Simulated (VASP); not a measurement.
# CaPbF6 (Fm-3m) in VASP: notebook

CaPbF6 is run at these levels: r2SCAN; tasks: single point.

Everything below comes from runs of VASP 6.6.1. Logs are shortened: lines on timing, memory, paths and dates and some standing lists are left out, and cuts for length are marked.

## (1) The cell of the first run

It takes space group Fm-3m (No. 225, cubic). Conventional cell: a = 8.510 Å, b = 8.510 Å, c = 8.510 Å, α = 90.00°, β = 90.00°, γ = 90.00°. F (site symmetry 4mm) has 1 Ca at 2.13 Å and 1 Pb at 2.13 Å within 2.8 Å. Within 2.8 Å of Ca (site symmetry m-3m) lie 6 F at 2.13 Å. Pb (site symmetry m-3m) has 6 F at 2.13 Å within 2.8 Å.

## (2) Single point, r2SCAN

File POSCAR:

```
CaPbF6
1.0
    0.0000000000      4.2549200000      4.2549200000
    4.2549200000      0.0000000000      4.2549200000
    4.2549200000      4.2549200000      0.0000000000
F Ca Pb
6 1 1
Direct
    0.7500000000      0.2500000000      0.2500000000
    0.2500000000      0.7500000000      0.2500000000
    0.2500000000      0.7500000000      0.7500000000
    0.7500000000      0.2500000000      0.7500000000
    0.2500000000      0.2500000000      0.7500000000
    0.7500000000      0.7500000000      0.2500000000
    0.5000000000      0.5000000000      0.5000000000
    0.0000000000      0.0000000000      0.0000000000
```

File INCAR.step1:

```
SYSTEM = CaPbF6
  PREC = Accurate
  ENCUT = 520
  ISMEAR = 0
  SIGMA = 0.0801
  LREAL = .False.
  LASPH = .True.
  NELM = 60
  NBANDS = 43
  GGA = PE
  ALGO = Normal
  EDIFF = 1E-4
  LWAVE = .True.
  LCHARG = .False.
```

File INCAR.step2:

```
SYSTEM = CaPbF6
  PREC = Accurate
  ENCUT = 520
  EDIFF = 1E-6
  ISMEAR = 0
  SIGMA = 0.0801
  LREAL = .False.
  LASPH = .True.
  NELM = 60
  ALGO = Normal
  ISIF = 2
  LWAVE = .False.
  LCHARG = .False.
  METAGGA = R2SCAN
  LMIXTAU = .True.
  NBANDS = 43
  ISTART = 1
```

File KPOINTS:

```
Automatic mesh
0
Gamma
  4 4 4
  0 0 0
```

Potentials or basis: VASP PAW PBE potentials, release 64 (F, Ca_sv, Pb_d).

On the command line:

```sh
$ cat potpaw_PBE.64/F/POTCAR potpaw_PBE.64/Ca_sv/POTCAR potpaw_PBE.64/Pb_d/POTCAR > POTCAR
$ cp INCAR.step1 INCAR
$ mpirun -np 1 vasp_std > vasp.out
$ cp INCAR.step2 INCAR
$ mpirun -np 1 vasp_std > vasp.out
```

OUTCAR:

```text
SYSTEM = CaPbF6
   PREC = Accurate
   ENCUT = 520
   EDIFF = 1E-6
   ISMEAR = 0
   LREAL = .False.
   LASPH = .True.
   NELM = 60
   ISIF = 2
   METAGGA = R2SCAN
   ISTART = 1

 ion  position               nearest neighbor table
   1  0.750  0.250  0.250-   7 2.13   8 2.13
   2  0.250  0.750  0.250-   7 2.13   8 2.13
   3  0.250  0.750  0.750-   7 2.13   8 2.13
   4  0.750  0.250  0.750-   7 2.13   8 2.13
   5  0.250  0.250  0.750-   7 2.13   8 2.13
   6  0.750  0.750  0.250-   7 2.13   8 2.13
   7  0.500  0.500  0.500-   1 2.13   2 2.13   3 2.13   4 2.13   5 2.13   6 2.13
   8  0.000  0.000  0.000-   1 2.13   2 2.13   3 2.13   4 2.13   5 2.13   6 2.13

  LATTYP: Found a face centered cubic cell.
 ALAT       =     8.5098400000

  Lattice vectors:

 A1 = (   0.0000000000,   4.2549200000,   4.2549200000)
 A2 = (   4.2549200000,   0.0000000000,   4.2549200000)
 A3 = (   4.2549200000,   4.2549200000,   0.0000000000)

Analysis of symmetry for initial positions (statically):
=====================================================================
 Subroutine PRICEL returns:
 Original cell was already a primitive cell.

 Routine SETGRP: Setting up the symmetry group for a
 face centered cubic supercell.

 Subroutine GETGRP returns: Found 48 space group operations
 (whereof 48 operations were pure point group operations)
 out of a pool of 48 trial point group operations.

The static configuration has the point symmetry O_h .

Analysis of symmetry for dynamics (positions and initial velocities):
=====================================================================
 Subroutine PRICEL returns:
 Original cell was already a primitive cell.

 Routine SETGRP: Setting up the symmetry group for a
 face centered cubic supercell.

 Subroutine GETGRP returns: Found 48 space group operations
 (whereof 48 operations were pure point group operations)
 out of a pool of 48 trial point group operations.

The dynamic configuration has the point symmetry O_h .

 Subroutine INISYM returns: Found 48 space group operations
 (whereof 48 operations are pure point group operations),
 and found     1 'primitive' translations

----------------------------------------------------------------------------------------

                                     Primitive cell

  volume of cell :     154.0651

[... 86 lines left out ...]
   NSW    =      0    number of steps for IOM
   IBRION =     -1    ionic relax: 0-MD 1-quasi-New 2-CG
   NFREE  =      0    steps in history (QN), initial steepest desc. (CG)
   ISIF   =      2    stress and relaxation
   ISYM   =      2    0-nonsym 1-usesym 2-fastsym
   POTIM  = 0.5000    time-step for ionic-motion
   TEBEG  =    0.0;   TEEND  =   0.0 temperature during run
   PSTRESS=    0.0 pullay stress
   NELECT =      66.0000    total number of electrons
   NUPDOWN=      -1.0000    fix difference up-down
   EMIN   =  10.00;   EMAX   =-10.00  energy-range for DOS
   EFERMI =   0.00;   METHOD = LEGACY
   ISMEAR =     0;   SIGMA  =   0.08  broadening in eV -4-tet -1-fermi 0-gaus
   EFERMI_NEDOS =   21; number of points for ismear=-14 and -15
   IALGO  =     38    algorithm
   IMIX   =      4    mixing-type and parameters
     AMIX     =   0.40;   BMIX     =  1.00
     AMIX_MAG =   1.60;   BMIX_MAG =  1.00
  volume/ion in A,a.u.               =      19.26       129.96
  Fermi-wavevector in a.u.,A,eV,Ry     =   1.234112  2.332134 20.722130  1.523034
  Thomas-Fermi vector in A             =   2.368816
   LORBIT       =      0    0 simple, 1 ext, 2 COOP (PROOUT), +10 PAW based schemes
   METAGGA = R2SCAN    functional components
   LHFCALC =     F    Hartree Fock is set to
   AEXX    =    0.0000 exact exchange contribution
   IVDW    =     0    specifies the selected vdW correction
   LEPSILON=     F    determine dielectric tensor
   LRPA    =     F    only Hartree local field effects (RPA)
 non-spin polarized calculation
 Gauss-broadening in eV      SIGMA  =   0.08
  energy-cutoff  :      520.00
  volume of cell :      154.07
 maximum number of plane-waves:      4184
 NGX is ok and might be reduce to    48
   NGX = 23   NGY = 23   NGZ = 23

 number of electron      66.0000007 magnetization

 Free energy of the ion-electron system (eV)
  ---------------------------------------------------
  ext. energy  EPLUGINS =         0.00000000
  ---------------------------------------------------
  free energy    TOTEN  =      -104.47149931 eV

  energy without entropy =     -104.47149931  energy(sigma->0) =     -104.47149931

 E-fermi :  -3.7190     XC(G=0):  -8.0576

 val. band max:       -4.1239398216   @ k =   0.0000   0.0000   0.0000
 cond. band min:      -0.4544839290   @ k =   0.0000   0.0000   0.0000
 fundamental gap:      3.6694558926
 Fermi energy:        -3.7190487918

 k-point     1 :       0.0000    0.0000    0.0000
  band No.  band energies     occupation
      1     -40.0404      2.00000
      2     -25.2197      2.00000
      3     -25.1351      2.00000
      4     -25.1351      2.00000
      5     -25.1351      2.00000
      6     -25.0711      2.00000
[... 357 lines left out ...]
     42       9.3312      0.00000
     43       9.3643      0.00000

------------------------ aborting loop because EDIFF is reached ----------------------------------------

  FORCE on cell =-STRESS in cart. coord.  units (eV):
  Direction    XX          YY          ZZ          XY          YZ          ZX
  --------------------------------------------------------------------------------------
  -------------------------------------------------------------------------------------
  Total        0.7599877      0.7599877      0.7599877      0.0000000      0.0000000     -0.0000000
  in kB        7.9033814      7.9033814      7.9033814      0.0000000      0.0000000     -0.0000000
  external PRESSURE =       7.9033814 kB  Pullay stress =       0.0000000 kB

 VOLUME and BASIS-vectors are now :
 -----------------------------------------------------------------------------
  energy-cutoff  :      520.00
  volume of cell :      154.07
      direct lattice vectors                 reciprocal lattice vectors
     0.000000000  4.254920000  4.254920000    -0.117511023  0.117511023  0.117511023
     4.254920000  0.000000000  4.254920000     0.117511023 -0.117511023  0.117511023
     4.254920000  4.254920000  0.000000000     0.117511023  0.117511023 -0.117511023

 POSITION                                       TOTAL-FORCE (eV/Angst)
 -----------------------------------------------------------------------------------
      2.12746      4.25492      4.25492        -1.795884      0.000000     -0.000000
      4.25492      2.12746      4.25492        -0.000000     -1.795884     -0.000000
      6.38238      4.25492      4.25492         1.795884      0.000000     -0.000000
      4.25492      6.38238      4.25492        -0.000000      1.795884     -0.000000
      4.25492      4.25492      2.12746        -0.000000      0.000000     -1.795884
      4.25492      4.25492      6.38238        -0.000000      0.000000      1.795884
      4.25492      4.25492      4.25492        -0.000000      0.000000     -0.000000
      0.00000      0.00000      0.00000        -0.000000      0.000000     -0.000000
 -----------------------------------------------------------------------------------
    total drift:                                0.000000     -0.000000     -0.000000

  FREE ENERGIE OF THE ION-ELECTRON SYSTEM (eV)
  ---------------------------------------------------
  free  energy   TOTEN  =      -104.4714993120 eV

  energy  without entropy=     -104.4714993120  energy(sigma->0) =     -104.47149931
```

OUTCAR.step1:

```text
SYSTEM = CaPbF6
   PREC = Accurate
   ENCUT = 520
   ISMEAR = 0
   LREAL = .False.
   LASPH = .True.
[... 594 lines left out ...]
      4.25492      4.25492      6.38238         0.000000      0.000000      1.477927
      4.25492      4.25492      4.25492        -0.000000      0.000000     -0.000000
      0.00000      0.00000      0.00000        -0.000000      0.000000      0.000000
 -----------------------------------------------------------------------------------
    total drift:                                0.000000     -0.000000     -0.000000

  FREE ENERGIE OF THE ION-ELECTRON SYSTEM (eV)
  ---------------------------------------------------
  free  energy   TOTEN  =       -37.4215731612 eV

  energy  without entropy=      -37.4215731612  energy(sigma->0) =      -37.42157316
```

OSZICAR.step1:

```text
N       E                     dE             d eps       ncg     rms          rms(c)
DAV:   1     0.822263955869E+03    0.82226E+03   -0.33723E+04   688   0.157E+03
DAV:   2     0.513185500293E+02   -0.77095E+03   -0.73536E+03   845   0.450E+02
DAV:   3    -0.374603097632E+02   -0.88779E+02   -0.86723E+02   755   0.172E+02
DAV:   4    -0.428352843278E+02   -0.53750E+01   -0.53546E+01  1136   0.409E+01
DAV:   5    -0.430285199301E+02   -0.19324E+00   -0.19302E+00  1018   0.564E+00    0.134E+01
DAV:   6    -0.375607464976E+02    0.54678E+01   -0.19767E+01  1060   0.379E+01    0.497E+00
DAV:   7    -0.374490381814E+02    0.11171E+00   -0.10218E+00   919   0.690E+00    0.287E+00
DAV:   8    -0.374157294891E+02    0.33309E-01   -0.26698E-01  1015   0.484E+00    0.497E-01
DAV:   9    -0.374197228906E+02   -0.39934E-02   -0.59821E-02   798   0.153E+00    0.212E-01
DAV:  10    -0.374216301933E+02   -0.19073E-02   -0.39568E-03  1006   0.559E-01    0.110E-01
DAV:  11    -0.374217022488E+02   -0.72055E-04   -0.16636E-03   865   0.287E-01    0.541E-02
DAV:  12    -0.374215797744E+02    0.12247E-03   -0.23048E-04   612   0.116E-01    0.872E-03
DAV:  13    -0.374215731612E+02    0.66132E-05   -0.23516E-05   508   0.538E-02
   1 F= -.37421573E+02 E0= -.37421573E+02  d E =-.423444E-17
```

Run time: 6.4 min. Hardware: 1 thread of AMD EPYC 7R43 (Zen 3), shared host; peak memory 0.35 GiB.

What came out:

```yaml
Free_energy: -104.4715 eV
Pressure: 0.8 GPa
Band_gap_on_the_k_mesh: 3.67 eV
```

Caveat: the PAW data sets were made with another functional, which shifts forces and pressure a little; spin-orbit coupling is left out, which moves the levels of the heavy elements.

## (3) Single point, r2SCAN

POSCAR is that of step 2.

File INCAR.step1:

```
  ALGO = Normal
  EDIFF = 1E-4
  ENCUT = 520
  GGA = PE
  ISMEAR = 0
  LASPH = True
  LCHARG = False
  LREAL = False
  LWAVE = True
  NBANDS = 43
  NELM = 100
  PREC = Accurate
  SIGMA = 0.0801
```

File INCAR.step2:

```
  ALGO = Normal
  EDIFF = 1E-6
  ENCUT = 520
  ISIF = 2
  ISMEAR = 0
  ISTART = 1
  LASPH = True
  LCHARG = False
  LMIXTAU = True
  LREAL = False
  LWAVE = False
  METAGGA = R2SCAN
  NBANDS = 43
  NELM = 100
  PREC = Accurate
  SIGMA = 0.0801
```

File KPOINTS:

```
k-points
0
Gamma
  4 4 4
```

Potentials or basis: VASP PAW PBE potentials, release 64 (F, Ca_sv, Pb_d).

On the command line:

```sh
$ cat potpaw_PBE.64/F/POTCAR potpaw_PBE.64/Ca_sv/POTCAR potpaw_PBE.64/Pb_d/POTCAR > POTCAR
$ cp INCAR.step1 INCAR
$ mpirun -np 1 vasp_std > vasp.out
$ cp INCAR.step2 INCAR
$ mpirun -np 1 vasp_std > vasp.out
```

It took 7.4 min on 1 thread of AMD EPYC 7R43 (Zen 3), shared host; peak memory 0.34 GiB.

Results (log left out):

- Free energy: -104.4715 eV
- Pressure: 0.8 GPa
- Band gap on the k mesh: 3.67 eV

Levels at points of the mesh, in eV from the valence-band top:
```tsv
k point	band 29	band 30	band 31	band 32	band 33	band 34	band 35	band 36	band 37	band 38
(0.00, 0.00, 0.00)	-0.45	-0.45	0.00	0.00	0.00	3.67	9.62	11.42	11.42	11.42
(0.50, 0.00, 0.00)	-0.37	-0.25	-0.22	-0.22	-0.21	4.30	9.61	11.02	11.02	11.08
(0.50, 0.50, 0.00)	-0.51	-0.51	-0.48	-0.48	0.00	3.80	10.07	11.12	11.12	11.29
```

Caveat: the PAW data sets were made with another functional, which shifts forces and pressure a little; spin-orbit coupling is left out, which moves the levels of the heavy elements.
